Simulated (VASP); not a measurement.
# K3BrCl2 (P-3m1) in VASP: a series of runs

Runs on K3BrCl2. Level: r2SCAN. Tasks: single point.

Everything below comes from runs of VASP 6.6.1. Logs are shortened: lines on timing, memory, paths and dates and some standing lists are left out, and cuts for length are marked.

## Step 1: The cell of the first run

Symmetry: P-3m1, No. 164, trigonal system. The conventional cell has a = 4.429 Å, b = 4.429 Å, c = 10.865 Å, α = 90.00°, β = 90.00°, γ = 120.00°. K (site symmetry -3m) has 6 Cl at 3.10 Å within 4.1 Å. K (site symmetry 3m) has 3 Cl at 3.10 Å and 3 Br at 3.20 Å within 4.1 Å. Within 4.2 Å of Br (site symmetry -3m) lie 6 K at 3.20 Å. Cl (site symmetry 3m) has 6 K at 3.10 Å within 4.1 Å.

## Step 2: Single point, r2SCAN

Contents of POSCAR:

```
K3BrCl2
1.0
    4.4293123205      0.0000000000      0.0000000000
   -2.2146561603      3.8358969921      0.0000000000
    0.0000000000      0.0000000000     10.8649155086
K Br Cl
3 1 2
Direct
    0.0000000000      0.0000000000      0.5000000000
    0.3333333333      0.6666666667      0.1769821900
    0.6666666667      0.3333333333      0.8230178100
    0.0000000000      0.0000000000      0.0000000000
    0.3333333333      0.6666666667      0.6616931400
    0.6666666667      0.3333333333      0.3383068600
```

Contents of INCAR.step1:

```
PREC     = Accurate       # precision mode
ENCUT    = 520            # plane-wave cutoff, eV
ISMEAR   = 0              # smearing method
SIGMA    = 0.01           # smearing width, eV
LREAL    = False          # projectors in reciprocal space
LASPH    = True           # aspherical terms in the spheres
NELM     = 80             # most SCF steps
NBANDS   = 33             # bands
GGA      = PE             # functional
ALGO     = Normal         # electronic algorithm
EDIFF    = 1E-4           # SCF threshold, eV
LWAVE    = True           # write WAVECAR
LCHARG   = False          # write CHGCAR
```

Contents of INCAR.step2:

```
PREC     = Accurate       # precision mode
ENCUT    = 520            # plane-wave cutoff, eV
EDIFF    = 1E-6           # SCF threshold, eV
ISMEAR   = 0              # smearing method
SIGMA    = 0.01           # smearing width, eV
LREAL    = False          # projectors in reciprocal space
LASPH    = True           # aspherical terms in the spheres
NELM     = 80             # most SCF steps
ALGO     = Normal         # electronic algorithm
ISIF     = 2              # what is computed and relaxed
LWAVE    = False          # write WAVECAR
LCHARG   = False          # write CHGCAR
METAGGA  = R2SCAN         # meta-GGA
LMIXTAU  = True         
NBANDS   = 33             # bands
ISTART   = 1
```

Contents of KPOINTS:

```
Automatic mesh
0
Gamma
  6 6 2
```

Potentials or basis: VASP PAW PBE potentials, release 64 (K_sv, Br, Cl).

Run with:

```bash
cat potpaw_PBE.64/K_sv/POTCAR potpaw_PBE.64/Br/POTCAR potpaw_PBE.64/Cl/POTCAR > POTCAR
cp INCAR.step1 INCAR
mpirun -np 1 vasp_std > vasp.out
cp INCAR.step2 INCAR
mpirun -np 1 vasp_std > vasp.out
```

OUTCAR:

```text
PREC = Accurate
   ENCUT = 520
   EDIFF = 1E-6
   ISMEAR = 0
   LREAL = False
   LASPH = True
   NELM = 80
   ISIF = 2
   METAGGA = R2SCAN
   ISTART = 1

 ion  position               nearest neighbor table
   1  0.000  0.000  0.500-   5 3.10   6 3.10   6 3.10   5 3.10   6 3.10   5 3.10
   2  0.333  0.667  0.177-   6 3.10   6 3.10   6 3.10   4 3.20   4 3.20   4 3.20
   3  0.667  0.333  0.823-   5 3.10   5 3.10   5 3.10   4 3.20   4 3.20   4 3.20
   4  0.000  0.000  0.000-   2 3.20   3 3.20   3 3.20   2 3.20   3 3.20   2 3.20
   5  0.333  0.667  0.662-   3 3.10   3 3.10   3 3.10   1 3.10   1 3.10   1 3.10
   6  0.667  0.333  0.338-   2 3.10   2 3.10   2 3.10   1 3.10   1 3.10   1 3.10

  LATTYP: Found a hexagonal cell.
 ALAT       =     4.4293123205
 C/A-ratio  =     2.4529576427

  Lattice vectors:

 A1 = (   4.4293123205,   0.0000000000,   0.0000000000)
 A2 = (  -2.2146561603,   3.8358969921,   0.0000000000)
 A3 = (   0.0000000000,   0.0000000000,  10.8649155086)

Analysis of symmetry for initial positions (statically):
=====================================================================
 Subroutine PRICEL returns:
 Original cell was already a primitive cell.

 Routine SETGRP: Setting up the symmetry group for a
 hexagonal supercell.

 Subroutine GETGRP returns: Found 12 space group operations
 (whereof 12 operations were pure point group operations)
 out of a pool of 24 trial point group operations.

The static configuration has the point symmetry D_3d.

Analysis of symmetry for dynamics (positions and initial velocities):
=====================================================================
 Subroutine PRICEL returns:
 Original cell was already a primitive cell.

 Routine SETGRP: Setting up the symmetry group for a
 hexagonal supercell.

 Subroutine GETGRP returns: Found 12 space group operations
 (whereof 12 operations were pure point group operations)
 out of a pool of 24 trial point group operations.

The dynamic configuration has the point symmetry D_3d.

 Subroutine INISYM returns: Found 12 space group operations
 (whereof 12 operations are pure point group operations),
 and found     1 'primitive' translations

----------------------------------------------------------------------------------------

                                     Primitive cell

  volume of cell :     184.5991

  direct lattice vectors                    reciprocal lattice vectors
     4.429312321  0.000000000  0.000000000     0.225768681  0.130347609  0.000000000
    -2.214656160  3.835896992  0.000000000     0.000000000  0.260695217  0.000000000
     0.000000000  0.000000000 10.864915509     0.000000000  0.000000000  0.092039372

  length of vectors
     4.429312321  4.429312322 10.864915509     0.260695217  0.260695217  0.092039372

  position of ions in fractional coordinates (direct lattice)
     0.000000000  0.000000000  0.500000000
     0.333333333  0.666666667  0.176982190
     0.666666667  0.333333333  0.823017810
     0.000000000  0.000000000  0.000000000
     0.333333333  0.666666667  0.661693140
     0.666666667  0.333333333  0.338306860

  ion indices of the primitive-cell ions
   primitive index   ion index
                 1           1
                 2           2
                 3           3
                 4           4
                 5           5
                 6           6

----------------------------------------------------------------------------------------

 KPOINTS: Automatic mesh

Automatic generation of k-mesh.
 Grid dimensions read from file:
 generate k-points for:    6    6    2

 Generating k-lattice:

  Cartesian coordinates                     Fractional coordinates (reciprocal lattice)
     0.037628113  0.021724601  0.000000000     0.166666667  0.000000000  0.000000000
     0.000000000  0.043449203  0.000000000     0.000000000  0.166666667  0.000000000
     0.000000000  0.000000000  0.046019686     0.000000000  0.000000000  0.500000000

  Length of vectors
     0.043449203  0.043449203  0.046019686

[... 55 lines left out ...]

 k-point     2 :       0.1667    0.0000    0.0000
  band No.  band energies     occupation
      1     -30.3424      2.00000
      2     -30.3014      2.00000
      3     -30.2987      2.00000
      4     -14.9932      2.00000
      5     -14.9595      2.00000
      6     -14.5308      2.00000
[... 25 lines left out ...]
     32       7.2300      0.00000
     33       8.0631      0.00000

 k-point     3 :       0.3333   -0.0000    0.0000
  band No.  band energies     occupation
      1     -30.3384      2.00000
      2     -30.2974      2.00000
      3     -30.2956      2.00000
      4     -15.0017      2.00000
      5     -14.9182      2.00000
      6     -14.4790      2.00000
[... 25 lines left out ...]
     32       8.3626      0.00000
     33       8.5103      0.00000

 k-point     4 :       0.5000    0.0000    0.0000
  band No.  band energies     occupation
      1     -30.3363      2.00000
      2     -30.2952      2.00000
      3     -30.2941      2.00000
      4     -15.0189      2.00000
      5     -14.8935      2.00000
      6     -14.4300      2.00000
[... 25 lines left out ...]
     32       8.7904      0.00000
     33       8.8814      0.00000

 k-point     5 :       0.1667    0.1667    0.0000
  band No.  band energies     occupation
      1     -30.3394      2.00000
      2     -30.2984      2.00000
      3     -30.2963      2.00000
      4     -14.9775      2.00000
      5     -14.9459      2.00000
      6     -14.5020      2.00000
[... 244 lines left out ...]
 k-point    12 :       0.1667    0.1667    0.5000
  band No.  band energies     occupation
      1     -30.3394      2.00000
      2     -30.2987      2.00000
      3     -30.2961      2.00000
      4     -14.9776      2.00000
      5     -14.9459      2.00000
      6     -14.5017      2.00000
[... 25 lines left out ...]
     32       8.3431      0.00000
     33       8.4664      0.00000

 k-point    13 :       0.3333    0.1667    0.5000
  band No.  band energies     occupation
      1     -30.3364      2.00000
      2     -30.2952      2.00000
      3     -30.2941      2.00000
      4     -14.9963      2.00000
      5     -14.9012      2.00000
      6     -14.4576      2.00000
[... 25 lines left out ...]
     32       8.5548      0.00000
     33       8.8487      0.00000

 k-point    14 :       0.3333    0.3333    0.5000
  band No.  band energies     occupation
      1     -30.3354      2.00000
      2     -30.2938      2.00000
      3     -30.2938      2.00000
      4     -14.9409      2.00000
      5     -14.9409      2.00000
      6     -14.4566      2.00000
[... 25 lines left out ...]
     32       8.4560      0.00000
     33       8.7311      0.00000

------------------------ aborting loop because EDIFF is reached ----------------------------------------

  FORCE on cell =-STRESS in cart. coord.  units (eV):
  Direction    XX          YY          ZZ          XY          YZ          ZX
  --------------------------------------------------------------------------------------
  -------------------------------------------------------------------------------------
  Total        1.4896043      1.4896043      1.4857277     -0.0000000      0.0000000      0.0000000
  in kB       12.9286125     12.9286125     12.8949662     -0.0000000      0.0000000      0.0000000
  external PRESSURE =      12.9173971 kB  Pullay stress =       0.0000000 kB

 VOLUME and BASIS-vectors are now :
 -----------------------------------------------------------------------------
  energy-cutoff  :      520.00
  volume of cell :      184.60
      direct lattice vectors                 reciprocal lattice vectors
     4.429312321  0.000000000  0.000000000     0.225768681  0.130347609  0.000000000
    -2.214656160  3.835896992  0.000000000     0.000000000  0.260695217  0.000000000
     0.000000000  0.000000000 10.864915509     0.000000000  0.000000000  0.092039372

 POSITION                                       TOTAL-FORCE (eV/Angst)
 -----------------------------------------------------------------------------------
      0.00000      0.00000      5.43246        -0.000000      0.000000      0.000000
     -0.00000      2.55726      1.92290        -0.000000     -0.000000      0.028696
      2.21466      1.27863      8.94202        -0.000000      0.000000     -0.028696
      0.00000      0.00000      0.00000        -0.000000      0.000000      0.000000
     -0.00000      2.55726      7.18924         0.000000      0.000000     -0.010145
      2.21466      1.27863      3.67568         0.000000      0.000000      0.010145
 -----------------------------------------------------------------------------------
    total drift:                                0.000000     -0.000000      0.000000

  FREE ENERGIE OF THE ION-ELECTRON SYSTEM (eV)
  ---------------------------------------------------
  free  energy   TOTEN  =       -56.1962461053 eV

  energy  without entropy=      -56.1962461053  energy(sigma->0) =      -56.19624611
```

Wall time 3.3 min (1 thread of Intel Xeon 6975P-C (Granite Rapids), shared host); peak memory 0.39 GiB.

What came out:

```
Free energy            : -56.1962 eV
Pressure               : 1.3 GPa
Largest force          : 0.029 eV/Å
Band gap on the k mesh : 5.45 eV
```

Forces on the atoms (eV/Å):
```
K    0.000  0.000  0.000
K    0.000  0.000  0.029
K    0.000  0.000 -0.029
Br   0.000  0.000  0.000
Cl   0.000  0.000 -0.010
Cl   0.000  0.000  0.010
```

Caveat: the PAW data sets were made with another functional, which shifts forces and pressure a little.

## Step 3: Single point, r2SCAN

This run uses another cell than the first one, of 31.42 Å³/atom.

Changes to POSCAR since step 2:

```diff
@@ -2,5 +2,5 @@
 1.0
-    4.4293123205      0.0000000000      0.0000000000
-   -2.2146561603      3.8358969921      0.0000000000
-    0.0000000000      0.0000000000     10.8649155086
+    4.4605056885      0.0000000000      0.0000000000
+   -2.2302528443      3.8629112412      0.0000000000
+    0.0000000000      0.0000000000     10.9414315191
 K Br Cl
```

Contents of INCAR.step1:

```
ALGO     = Normal         # electronic algorithm
EDIFF    = 1E-4           # SCF threshold, eV
ENCUT    = 520            # plane-wave cutoff, eV
GGA      = PE             # functional
ISMEAR   = 0              # smearing method
LASPH    = T              # aspherical terms in the spheres
LCHARG   = F              # write CHGCAR
LREAL    = F              # projectors in reciprocal space
LWAVE    = T              # write WAVECAR
NBANDS   = 33             # bands
NELM     = 80             # most SCF steps
PREC     = Accurate       # precision mode
SIGMA    = 0.01           # smearing width, eV
```

Contents of INCAR.step2:

```
ALGO     = Normal         # electronic algorithm
EDIFF    = 1E-7           # SCF threshold, eV
ENCUT    = 520            # plane-wave cutoff, eV
ISIF     = 2              # what is computed and relaxed
ISMEAR   = 0              # smearing method
ISTART   = 1            
LASPH    = T              # aspherical terms in the spheres
LCHARG   = F              # write CHGCAR
LMIXTAU  = T            
LREAL    = F              # projectors in reciprocal space
LWAVE    = F              # write WAVECAR
METAGGA  = R2SCAN         # meta-GGA
NBANDS   = 33             # bands
NELM     = 80             # most SCF steps
PREC     = Accurate       # precision mode
SIGMA    = 0.01           # smearing width, eV
```

Contents of KPOINTS:

```
k-points
0
Gamma
  6 6 2
```

Potentials or basis: VASP PAW PBE potentials, release 64 (K_sv, Br, Cl).

Run with:

```bash
cat potpaw_PBE.64/K_sv/POTCAR potpaw_PBE.64/Br/POTCAR potpaw_PBE.64/Cl/POTCAR > POTCAR
cp INCAR.step1 INCAR
mpirun -np 1 vasp_std > vasp.out
cp INCAR.step2 INCAR
mpirun -np 1 vasp_std > vasp.out
```

Wall time 4.1 min (1 thread of Intel Xeon 6975P-C (Granite Rapids), shared host); peak memory 0.41 GiB.

It converged, with:

* Free energy: -56.2231 eV
* Pressure: 0.8 GPa
* Largest force: 0.023 eV/Å
* Band gap on the k mesh: 5.38 eV

Forces in eV/Å, atoms in the order of the input:
```
K    0.000  0.000  0.000
K    0.000  0.000  0.023
K    0.000  0.000 -0.023
Br   0.000  0.000  0.000
Cl   0.000  0.000 -0.010
Cl   0.000  0.000  0.010
```

Levels at points of the mesh, in eV from the valence-band top:
| k point | band 22 | band 23 | band 24 | band 25 | band 26 | band 27 |
| --- | --- | --- | --- | --- | --- | --- |
| (0.00, 0.00, 0.00) | -0.28 | 0.00 | 0.00 | 5.38 | 7.16 | 7.23 |
| (0.50, 0.00, 0.00) | -0.69 | -0.42 | -0.21 | 6.44 | 7.60 | 7.71 |
| (0.00, 0.00, 0.50) | -0.50 | -0.01 | -0.01 | 6.04 | 6.05 | 7.55 |
| (0.50, 0.00, 0.50) | -0.75 | -0.44 | -0.21 | 6.88 | 6.94 | 7.56 |

Caveat: the PAW data sets were made with another functional, which shifts forces and pressure a little.

## Step 4: Single point, r2SCAN

This run uses another cell than the first one, of 32.08 Å³/atom.

Changes to POSCAR since step 3:

```diff
@@ -2,5 +2,5 @@
 1.0
-    4.4605056885      0.0000000000      0.0000000000
-   -2.2302528443      3.8629112412      0.0000000000
-    0.0000000000      0.0000000000     10.9414315191
+    4.4912687688      0.0000000000      0.0000000000
+   -2.2456343844      3.8895528503      0.0000000000
+    0.0000000000      0.0000000000     11.0168920521
 K Br Cl
```

Contents of INCAR.step1:

```
PREC = Accurate
ENCUT = 520
ISMEAR = 0
SIGMA = 0.01
LREAL = F
LASPH = T
NELM = 80
NBANDS = 33
GGA = PE
ALGO = Normal
EDIFF = 1E-4
LWAVE = T
LCHARG = F
```

Contents of INCAR.step2:

```
PREC = Accurate
ENCUT = 520
EDIFF = 1E-6
ISMEAR = 0
SIGMA = 0.01
LREAL = F
LASPH = T
NELM = 80
ALGO = Normal
ISIF = 2
LWAVE = F
LCHARG = F
METAGGA = R2SCAN
LMIXTAU = T
NBANDS = 33
ISTART = 1
```

Contents of KPOINTS:

```
regular mesh
0
Gamma
  6 6 2
```

Run with:

```bash
cat potpaw_PBE.64/K_sv/POTCAR potpaw_PBE.64/Br/POTCAR potpaw_PBE.64/Cl/POTCAR > POTCAR
cp INCAR.step1 INCAR
mpirun -np 1 vasp_std > vasp.out
cp INCAR.step2 INCAR
mpirun -np 1 vasp_std > vasp.out
```

Wall time 3.3 min (1 thread of Intel Xeon 6975P-C (Granite Rapids), shared host); peak memory 0.41 GiB.

It converged, with:

* Free energy: -56.2387 eV
* Pressure: 0.4 GPa
* Largest force: 0.018 eV/Å
* Band gap on the k mesh: 5.31 eV

Forces on the atoms (eV/Å):
```
K    0.000  0.000  0.000
K    0.000  0.000  0.018
K    0.000  0.000 -0.018
Br   0.000  0.000  0.000
Cl   0.000  0.000 -0.010
Cl   0.000  0.000  0.010
```

Levels at points of the mesh, in eV from the valence-band top:
```csv
k point,band 20,band 21,band 22,band 23,band 24,band 25,band 26,band 27,band 28,band 29
"(0.00, 0.00, 0.00)",-0.65,-0.65,-0.28,0.00,0.00,5.31,7.09,7.16,8.18,8.45
"(0.50, 0.00, 0.00)",-0.83,-0.79,-0.67,-0.41,-0.21,6.46,7.56,7.67,8.33,8.58
"(0.00, 0.00, 0.50)",-0.63,-0.63,-0.49,-0.01,-0.01,5.96,5.97,7.50,8.09,8.44
"(0.50, 0.00, 0.50)",-0.83,-0.79,-0.73,-0.43,-0.21,6.89,6.95,7.51,8.42,8.62
```

Caveat: the PAW data sets were made with another functional, which shifts forces and pressure a little.

## Step 5: Single point, r2SCAN

This run uses another cell than the first one, of 32.73 Å³/atom.

Changes to POSCAR since step 4:

```diff
@@ -2,5 +2,5 @@
 1.0
-    4.4912687688      0.0000000000      0.0000000000
-   -2.2456343844      3.8895528503      0.0000000000
-    0.0000000000      0.0000000000     11.0168920521
+    4.5216161000      0.0000000000      0.0000000000
+   -2.2608080500      3.9158344100      0.0000000000
+    0.0000000000      0.0000000000     11.0913327700
 K Br Cl
```

Contents of INCAR.step1:

```
SYSTEM = K3BrCl2
PREC = Accurate
ENCUT = 520
ISMEAR = 0
SIGMA = 0.01
LREAL = .False.
LASPH = .True.
NELM = 100
NBANDS = 33
GGA = PE
ALGO = Normal
EDIFF = 1E-4
LWAVE = .True.
LCHARG = .False.
```

Contents of INCAR.step2:

```
SYSTEM = K3BrCl2
PREC = Accurate
ENCUT = 520
EDIFF = 1E-7
ISMEAR = 0
SIGMA = 0.01
LREAL = .False.
LASPH = .True.
NELM = 100
ALGO = Normal
ISIF = 2
LWAVE = .False.
LCHARG = .True.
METAGGA = R2SCAN
LMIXTAU = .True.
LELF = .True.
LVHAR = .True.
NBANDS = 33
ISTART = 1
```

Contents of KPOINTS:

```
regular mesh
0
Gamma
  6 6 2
  0 0 0
```

Run with:

```bash
cat potpaw_PBE.64/K_sv/POTCAR potpaw_PBE.64/Br/POTCAR potpaw_PBE.64/Cl/POTCAR > POTCAR
cp INCAR.step1 INCAR
mpirun -np 1 vasp_std > vasp.out
cp INCAR.step2 INCAR
mpirun -np 1 vasp_std > vasp.out
```

Run time: 3.7 min. Hardware: 1 thread of Intel Xeon 6975P-C (Granite Rapids), shared host; peak memory 0.4 GiB.

The run converged. Its results:

| Quantity | Value |
| --- | --- |
| Free energy | -56.2441 eV |
| Pressure | 0.0 GPa |
| Largest force | 0.013 eV/Å |
| Band gap on the k mesh | 5.24 eV |

Forces on the atoms (eV/Å):
```
K    0.000  0.000  0.000
K    0.000  0.000  0.013
K    0.000  0.000 -0.013
Br   0.000  0.000  0.000
Cl   0.000  0.000 -0.009
Cl   0.000  0.000  0.009
```

Levels at points of the mesh, in eV from the valence-band top:
```tsv
k point	band 20	band 21	band 22	band 23	band 24	band 25	band 26	band 27	band 28	band 29
(0.00, 0.00, 0.00)	-0.64	-0.64	-0.28	0.00	0.00	5.24	7.02	7.08	8.14	8.44
(0.50, 0.00, 0.00)	-0.81	-0.78	-0.66	-0.40	-0.20	6.48	7.52	7.63	8.26	8.50
(0.00, 0.00, 0.50)	-0.62	-0.62	-0.48	-0.01	-0.01	5.88	5.89	7.45	8.08	8.42
(0.50, 0.00, 0.50)	-0.81	-0.78	-0.72	-0.41	-0.20	6.90	6.96	7.45	8.33	8.53
```

Caveat: the PAW data sets were made with another functional, which shifts forces and pressure a little.

## Step 6: Summary

```tsv
cell	gap on the mesh (eV)	pressure (GPa)	largest force (eV/Å)
a = 4.429, b = 4.429, c = 10.865 Å, angles 90.0, 90.0, 120.0°, 6 atoms	5.45	1.3	0.03
a = 4.461, b = 4.461, c = 10.941 Å, angles 90.0, 90.0, 120.0°, 6 atoms	5.38	0.8	0.02
a = 4.491, b = 4.491, c = 11.017 Å, angles 90.0, 90.0, 120.0°, 6 atoms	5.31	0.4	0.02
a = 4.522, b = 4.522, c = 11.091 Å, angles 90.0, 90.0, 120.0°, 6 atoms	5.24	0.0	0.01
```

Alike in all rows: task single point; level r2SCAN; potentials or basis VASP PAW PBE potentials, release 64 (K_sv, Br, Cl); no spin polarisation; k mesh 6 × 6 × 2; cutoff (eV) 520; smearing gaussian 0.01 eV.

Caveats: the PAW data sets were made with another functional, which shifts forces and pressure a little.

Absolute energies hang on the potentials; compare differences alone.
